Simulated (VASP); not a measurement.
# KTaF6 (P-4c2) in VASP: electric field gradients with r2SCAN

Aim: the electric field gradients of KTaF6 with r2SCAN.

All numbers are computed with VASP 6.6.1; they aren't measurements. Logs are shortened: lines on timing, memory, paths and dates and some standing lists are left out, and cuts for length are marked.

## (1) The cell of the first run

It takes space group P-4c2 (No. 116, tetragonal). The conventional cell has a = 5.289 Å, b = 5.289 Å, c = 9.972 Å, α = 90.00°, β = 90.00°, γ = 90.00°. Within 3.5 Å of K (site symmetry -4) lie 8 F at 2.63 to 3.08 Å. Ta (site symmetry 222) has 6 F at 1.93 Å within 2.6 Å. F (site symmetry 2) has 1 Ta at 1.93 Å and 4 F at 2.67 to 2.78 Å within 2.8 Å. Within 2.8 Å of F (site symmetry 1) lie 1 Ta at 1.93 Å and 1 K at 2.63 Å and 4 F at 2.67 to 2.78 Å.

## (2) Electric field gradients, r2SCAN

POSCAR

```
KTaF6
1.0
    5.2886940000      0.0000000000      0.0000000000
    0.0000000000      5.2886940000      0.0000000000
    0.0000000000      0.0000000000      9.9723180000
K Ta F
2 2 12
Direct
    0.0000000000      0.0000000000      0.0000000000
    0.0000000000      0.0000000000      0.5000000000
    0.5000000000      0.5000000000      0.2500000000
    0.5000000000      0.5000000000      0.7500000000
    0.2418200000      0.2418200000      0.2500000000
    0.7581800000      0.7581800000      0.2500000000
    0.2418200000      0.7581800000      0.7500000000
    0.7581800000      0.2418200000      0.7500000000
    0.3071570000      0.6723610000      0.1140900000
    0.6928430000      0.3276390000      0.1140900000
    0.6723610000      0.6928430000      0.8859100000
    0.3071570000      0.3276390000      0.6140900000
    0.3276390000      0.3071570000      0.8859100000
    0.6928430000      0.6723610000      0.6140900000
    0.6723610000      0.3071570000      0.3859100000
    0.3276390000      0.6928430000      0.3859100000
```

INCAR.step1

```
PREC     = Accurate       # precision mode
ENCUT    = 520            # plane-wave cutoff, eV
ISMEAR   = -1             # smearing method
SIGMA    = 0.02           # smearing width, eV
LREAL    = Auto         
LASPH    = T              # aspherical terms in the spheres
NELM     = 100            # most SCF steps
NBANDS   = 76             # bands
GGA      = PE             # functional
ALGO     = Normal         # electronic algorithm
EDIFF    = 1E-4           # SCF threshold, eV
LWAVE    = T              # write WAVECAR
LCHARG   = F              # write CHGCAR
```

INCAR.step2

```
PREC     = Accurate       # precision mode
ENCUT    = 520            # plane-wave cutoff, eV
EDIFF    = 1E-8           # SCF threshold, eV
ISMEAR   = -1             # smearing method
SIGMA    = 0.02           # smearing width, eV
LREAL    = Auto         
LASPH    = T              # aspherical terms in the spheres
NELM     = 100            # most SCF steps
ALGO     = Normal         # electronic algorithm
ISIF     = 2              # what is computed and relaxed
LWAVE    = F              # write WAVECAR
LCHARG   = F              # write CHGCAR
METAGGA  = R2SCAN         # meta-GGA
LMIXTAU  = T            
LEFG     = T            
NBANDS   = 76             # bands
ISTART   = 1
```

KPOINTS

```
Automatic mesh
0
Gamma
  4 4 2
```

Potentials or basis: VASP PAW PBE potentials, release 64 (K_sv, Ta_pv, F).

On the command line:

```
$ cat potpaw_PBE.64/K_sv/POTCAR potpaw_PBE.64/Ta_pv/POTCAR potpaw_PBE.64/F/POTCAR > POTCAR
$ cp INCAR.step1 INCAR
$ mpirun -np 1 vasp_std > vasp.out
$ cp INCAR.step2 INCAR
$ mpirun -np 1 vasp_std > vasp.out
```

OUTCAR:

```text
PREC = Accurate
   ENCUT = 520
   EDIFF = 1E-8
   ISMEAR = -1
   LREAL = Auto
   LASPH = T
   NELM = 100
   ISIF = 2
   METAGGA = R2SCAN
   ISTART = 1

 ion  position               nearest neighbor table
   1  0.000  0.000  0.000-   9 2.63  10 2.63  11 2.63  13 2.63
   2  0.000  0.000  0.500-  12 2.63  14 2.63  15 2.63  16 2.63
   3  0.500  0.500  0.250-   9 1.93  10 1.93  15 1.93  16 1.93   5 1.93   6 1.93
   4  0.500  0.500  0.750-  11 1.93  12 1.93  13 1.93  14 1.93   7 1.93   8 1.93
   5  0.242  0.242  0.250-   3 1.93
   6  0.758  0.758  0.250-   3 1.93
   7  0.242  0.758  0.750-   4 1.93
   8  0.758  0.242  0.750-   4 1.93
   9  0.307  0.672  0.114-   3 1.93   1 2.63
  10  0.693  0.328  0.114-   3 1.93   1 2.63
  11  0.672  0.693  0.886-   4 1.93   1 2.63
  12  0.307  0.328  0.614-   4 1.93   2 2.63
  13  0.328  0.307  0.886-   4 1.93   1 2.63
  14  0.693  0.672  0.614-   4 1.93   2 2.63
  15  0.672  0.307  0.386-   3 1.93   2 2.63
  16  0.328  0.693  0.386-   3 1.93   2 2.63

  LATTYP: Found a simple tetragonal cell.
 ALAT       =     5.2886940000
 C/A-ratio  =     1.8855917926

  Lattice vectors:

 A1 = (   5.2886940000,   0.0000000000,   0.0000000000)
 A2 = (   0.0000000000,   5.2886940000,   0.0000000000)
 A3 = (   0.0000000000,   0.0000000000,   9.9723180000)

Analysis of symmetry for initial positions (statically):
=====================================================================
 Subroutine PRICEL returns:
 Original cell was already a primitive cell.

 Routine SETGRP: Setting up the symmetry group for a
 simple tetragonal supercell.

 Subroutine GETGRP returns: Found  8 space group operations
 (whereof  4 operations were pure point group operations)
 out of a pool of 16 trial point group operations.

The static configuration has the point symmetry S_4 .
 The point group associated with its full space group is D_2d.

Analysis of symmetry for dynamics (positions and initial velocities):
=====================================================================
 Subroutine PRICEL returns:
 Original cell was already a primitive cell.

 Routine SETGRP: Setting up the symmetry group for a
 simple tetragonal supercell.

 Subroutine GETGRP returns: Found  8 space group operations
 (whereof  4 operations were pure point group operations)
 out of a pool of 16 trial point group operations.

The dynamic configuration has the point symmetry S_4 .
 The point group associated with its full space group is D_2d.

 Subroutine INISYM returns: Found  8 space group operations
 (whereof  4 operations are pure point group operations),
 and found     1 'primitive' translations

----------------------------------------------------------------------------------------

                                     Primitive cell

  volume of cell :     278.9286

  direct lattice vectors                    reciprocal lattice vectors
     5.288694000  0.000000000  0.000000000     0.189082598  0.000000000  0.000000000
     0.000000000  5.288694000  0.000000000     0.000000000  0.189082598  0.000000000
     0.000000000  0.000000000  9.972318000     0.000000000  0.000000000  0.100277588

  length of vectors
     5.288694000  5.288694000  9.972318000     0.189082598  0.189082598  0.100277588

  position of ions in fractional coordinates (direct lattice)
     0.000000000  0.000000000  0.000000000
     0.000000000  0.000000000  0.500000000
     0.500000000  0.500000000  0.250000000
     0.500000000  0.500000000  0.750000000
     0.241820000  0.241820000  0.250000000
     0.758180000  0.758180000  0.250000000
[... 8 lines left out ...]
     0.672361000  0.307157000  0.385910000
     0.327639000  0.692843000  0.385910000

  ion indices of the primitive-cell ions
   primitive index   ion index
                 1           1
                 2           2
                 3           3
                 4           4
                 5           5
                 6           6
[... 8 lines left out ...]
                15          15
                16          16

----------------------------------------------------------------------------------------

 KPOINTS: Automatic mesh
[... 50 lines left out ...]
   LNONCOLLINEAR =      F non collinear calculations
   LSORBIT =      F    spin-orbit coupling
   LASPH  =      T    aspherical Exc in radial PAW
   ENCUT  =  520.0 eV  38.22 Ry    6.18 a.u.   9.83  9.83 18.54*2*pi/ulx,y,z
   NELM   =    100;   NELMIN=  2; NELMDL=  0     # of ELM steps
   EDIFF  = 0.1E-07   stopping-criterion for ELM
   LREAL  =      T    real-space projection
   EDIFFG = 0.1E-06   stopping-criterion for IOM
   NSW    =      0    number of steps for IOM
   IBRION =     -1    ionic relax: 0-MD 1-quasi-New 2-CG
   NFREE  =      0    steps in history (QN), initial steepest desc. (CG)
   ISIF   =      2    stress and relaxation
   ISYM   =      2    0-nonsym 1-usesym 2-fastsym
   POTIM  = 0.5000    time-step for ionic-motion
   TEBEG  =    0.0;   TEEND  =   0.0 temperature during run
   PSTRESS=    0.0 pullay stress
   NELECT =     124.0000    total number of electrons
   NUPDOWN=      -1.0000    fix difference up-down
   EMIN   =  10.00;   EMAX   =-10.00  energy-range for DOS
   EFERMI =   0.00;   METHOD = LEGACY
   ISMEAR =    -1;   SIGMA  =   0.02  broadening in eV -4-tet -1-fermi 0-gaus
   EFERMI_NEDOS =   21; number of points for ismear=-14 and -15
   IALGO  =     38    algorithm
   IMIX   =      4    mixing-type and parameters
     AMIX     =   0.40;   BMIX     =  1.00
     AMIX_MAG =   1.60;   BMIX_MAG =  1.00
  volume/ion in A,a.u.               =      17.43       117.64
  Fermi-wavevector in a.u.,A,eV,Ry     =   1.249447  2.361112 21.240286  1.561117
  Thomas-Fermi vector in A             =   2.383487
   LORBIT       =      0    0 simple, 1 ext, 2 COOP (PROOUT), +10 PAW based schemes
   METAGGA = R2SCAN    functional components
   LHFCALC =     F    Hartree Fock is set to
   AEXX    =    0.0000 exact exchange contribution
   IVDW    =     0    specifies the selected vdW correction
   LEPSILON=     F    determine dielectric tensor
   LRPA    =     F    only Hartree local field effects (RPA)
 non-spin polarized calculation
  energy-cutoff  :      520.00
  volume of cell :      278.93
 maximum number of plane-waves:      7540
 NGX is ok and might be reduce to    40
   NGX = 19   NGY = 19   NGZ = 37

 number of electron     124.0000057 magnetization

 Free energy of the ion-electron system (eV)
  ---------------------------------------------------
  ext. energy  EPLUGINS =         0.00000000
  ---------------------------------------------------
  free energy    TOTEN  =      -201.99449903 eV

  energy without entropy =     -201.99449903  energy(sigma->0) =     -201.99449903

 E-fermi :  -4.3170     XC(G=0):  -8.6027

 val. band max:       -4.7438472856   @ k =   0.0000   0.0000   0.0000
 cond. band min:       2.0700176640   @ k =   0.5000   0.5000   0.0000
 fundamental gap:      6.8138649496
 Fermi energy:        -4.3169749303

 k-point     1 :       0.0000    0.0000    0.0000
  band No.  band energies     occupation
      1     -38.8355      2.00000
      2     -38.8334      2.00000
      3     -38.8270      2.00000
      4     -38.8270      2.00000
      5     -38.8205      2.00000
      6     -38.8205      2.00000
[... 913 lines left out ...]
     73       7.4081      0.00000
     74       7.4608      0.00000
 [bands above 74 left out]

------------------------ aborting loop because EDIFF is reached ----------------------------------------

  FORCE on cell =-STRESS in cart. coord.  units (eV):
  Direction    XX          YY          ZZ          XY          YZ          ZX
  --------------------------------------------------------------------------------------
  -------------------------------------------------------------------------------------
  Total       -4.1346339     -4.1346339     -4.9375130      0.0000000      0.0000000     -0.0000000
  in kB      -23.7495095    -23.7495095    -28.3612804      0.0000000      0.0000000     -0.0000000
  external PRESSURE =     -25.2867665 kB  Pullay stress =       0.0000000 kB

 VOLUME and BASIS-vectors are now :
 -----------------------------------------------------------------------------
  energy-cutoff  :      520.00
  volume of cell :      278.93
      direct lattice vectors                 reciprocal lattice vectors
     5.288694000  0.000000000  0.000000000     0.189082598  0.000000000  0.000000000
     0.000000000  5.288694000  0.000000000     0.000000000  0.189082598  0.000000000
     0.000000000  0.000000000  9.972318000     0.000000000  0.000000000  0.100277588

 POSITION                                       TOTAL-FORCE (eV/Angst)
 -----------------------------------------------------------------------------------
      0.00000      0.00000      0.00000        -0.000000      0.000000      0.000000
      0.00000      0.00000      4.98616        -0.000000      0.000000      0.000000
      2.64435      2.64435      2.49308         0.000000      0.000000      0.000000
      2.64435      2.64435      7.47924         0.000000      0.000000      0.000000
      1.27891      1.27891      2.49308         0.235076      0.235076      0.000000
      4.00978      4.00978      2.49308        -0.235076     -0.235076      0.000000
[... 8 lines left out ...]
      3.55591      1.62446      3.84842        -0.142737      0.262275     -0.288453
      1.73278      3.66423      3.84842         0.142737     -0.262275     -0.288453
 -----------------------------------------------------------------------------------
    total drift:                               -0.000000     -0.000000     -0.000000

  FREE ENERGIE OF THE ION-ELECTRON SYSTEM (eV)
  ---------------------------------------------------
  free  energy   TOTEN  =      -201.9944990334 eV

  energy  without entropy=     -201.9944990333  energy(sigma->0) =     -201.99449903

 Electric field gradients (V/A^2)
---------------------------------------------------------------------
 ion       V_xx      V_yy      V_zz      V_xy      V_xz      V_yz
---------------------------------------------------------------------
   1      -2.317    -2.317     4.635    -0.000    -0.000    -0.000
   2      -2.317    -2.317     4.635     0.000    -0.000    -0.000
   3      -3.876    -3.876     7.751    11.753    -0.000     0.000
   4      -3.876    -3.876     7.751   -11.753     0.000     0.000
   5       8.392     8.392   -16.784    36.404    -6.093     6.093
   6       8.392     8.392   -16.784    36.404     6.093    -6.093
[... 8 lines left out ...]
  15      -4.442    -4.300     8.742   -18.525    26.172   -27.147
  16      -4.442    -4.300     8.742   -18.525   -26.172    27.147
---------------------------------------------------------------------

 Electric field gradients after diagonalization (V/A^2)
 (convention: |V_zz| > |V_xx| > |V_yy|)
----------------------------------------------------------------------
 ion       V_xx      V_yy      V_zz     asymmetry (V_yy - V_xx)/ V_zz
----------------------------------------------------------------------
   1      -2.317    -2.317     4.635       0.000
   2      -2.317    -2.317     4.635       0.000
   3       7.878     7.751   -15.629       0.008
   4       7.878     7.751   -15.629       0.008
   5     -32.682   -12.113    44.796       0.459
   6     -32.682   -12.113    44.796       0.459
[... 8 lines left out ...]
  15     -26.411   -22.841    49.251       0.072
  16     -26.411   -22.841    49.251       0.072
----------------------------------------------------------------------

           NMR quadrupolar parameters

 Cq : quadrupolar parameter    Cq=e*Q*V_zz/h
 eta: asymmetry parameters     (V_yy - V_xx)/ V_zz
 Q  : nuclear electric quadrupole moment in mb (millibarn)
----------------------------------------------------------------------
 ion       Cq(MHz)       eta       Q (mb)
----------------------------------------------------------------------
   1       0.011       0.000       1.000
   2       0.011       0.000       1.000
   3      -0.038       0.008       1.000
   4      -0.038       0.008       1.000
   5       0.108       0.459       1.000
   6       0.108       0.459       1.000
[... 8 lines left out ...]
  15       0.119       0.072       1.000
  16       0.119       0.072       1.000
----------------------------------------------------------------------
```

Run time: 12 min. Hardware: 1 thread of Intel Xeon 6975P-C (Granite Rapids), shared host; peak memory 0.46 GiB.

What came out:

```
Free energy                             : -201.9945 eV
Pressure                                : -2.5 GPa
Largest force                           : 0.415 eV/Å
Band gap on the k mesh                  : 6.81 eV (least direct gap 6.84 eV)
Largest electric field gradient by atom : K +4.6; Ta -15.6; F +44.8, +49.3 (each value once) V/Å²
```

Forces on the atoms (eV/Å):
```
K    0.000  0.000  0.000
K    0.000  0.000  0.000
Ta   0.000  0.000  0.000
Ta   0.000  0.000  0.000
F    0.235  0.235  0.000
F   -0.235 -0.235  0.000
F    0.235 -0.235  0.000
F   -0.235  0.235  0.000
F    0.262 -0.143  0.288
F   -0.262  0.143  0.288
F   -0.143 -0.262 -0.288
F    0.262  0.143  0.288
F    0.143  0.262 -0.288
F   -0.262 -0.143  0.288
F   -0.143  0.262 -0.288
F    0.143 -0.262 -0.288
```

Levels at points of the mesh, in eV from the valence-band top:
| k point | band 58 | band 59 | band 60 | band 61 | band 62 | band 63 | band 64 | band 65 | band 66 | band 67 |
| --- | --- | --- | --- | --- | --- | --- | --- | --- | --- | --- |
| (0.00, 0.00, 0.00) | -0.27 | -0.14 | -0.14 | -0.11 | 0.00 | 6.84 | 6.86 | 6.89 | 6.91 | 6.91 |
| (0.50, 0.00, 0.00) | -0.20 | -0.18 | -0.14 | -0.09 | -0.05 | 6.82 | 6.83 | 6.85 | 6.87 | 6.90 |
| (0.50, 0.50, 0.00) | -0.25 | -0.25 | -0.20 | -0.07 | -0.07 | 6.81 | 6.81 | 6.87 | 6.89 | 6.90 |
| (0.00, 0.00, 0.50) | -0.24 | -0.15 | -0.15 | -0.05 | -0.05 | 6.87 | 6.87 | 6.89 | 6.89 | 6.91 |
| (0.50, 0.00, 0.50) | -0.22 | -0.13 | -0.13 | -0.10 | -0.10 | 6.85 | 6.85 | 6.85 | 6.85 | 6.92 |
| (0.50, 0.50, 0.50) | -0.22 | -0.16 | -0.16 | -0.12 | -0.12 | 6.81 | 6.81 | 6.89 | 6.89 | 6.91 |

Electric field gradients, principal values (V/Å²):
| atom | least | middle | greatest (by size) |
| --- | --- | --- | --- |
| 1 K | -2.317 | -2.317 | 4.635 |
| 2 K | -2.317 | -2.317 | 4.635 |
| 3 Ta | 7.751 | 7.878 | -15.629 |
| 4 Ta | 7.751 | 7.878 | -15.629 |
| 5 F | -12.113 | -32.682 | 44.796 |
| 6 F | -12.113 | -32.682 | 44.796 |
| 7 F | -12.113 | -32.682 | 44.796 |
| 8 F | -12.113 | -32.682 | 44.796 |
| 9 F | -22.841 | -26.411 | 49.251 |
| 10 F | -22.841 | -26.411 | 49.251 |
| 11 F | -22.841 | -26.411 | 49.251 |
| 12 F | -22.841 | -26.411 | 49.251 |
| 13 F | -22.841 | -26.411 | 49.251 |
| 14 F | -22.841 | -26.411 | 49.251 |
| 15 F | -22.841 | -26.411 | 49.251 |
| 16 F | -22.841 | -26.411 | 49.251 |

Caveat: without QUAD_EFG the Cq values of the log hold for a quadrupole moment of 1 mb, not for the nuclei; the PAW data sets were made with another functional, which shifts forces and pressure a little; spin-orbit coupling is left out, which moves the levels of the heavy elements. A k mesh can miss the band edges.
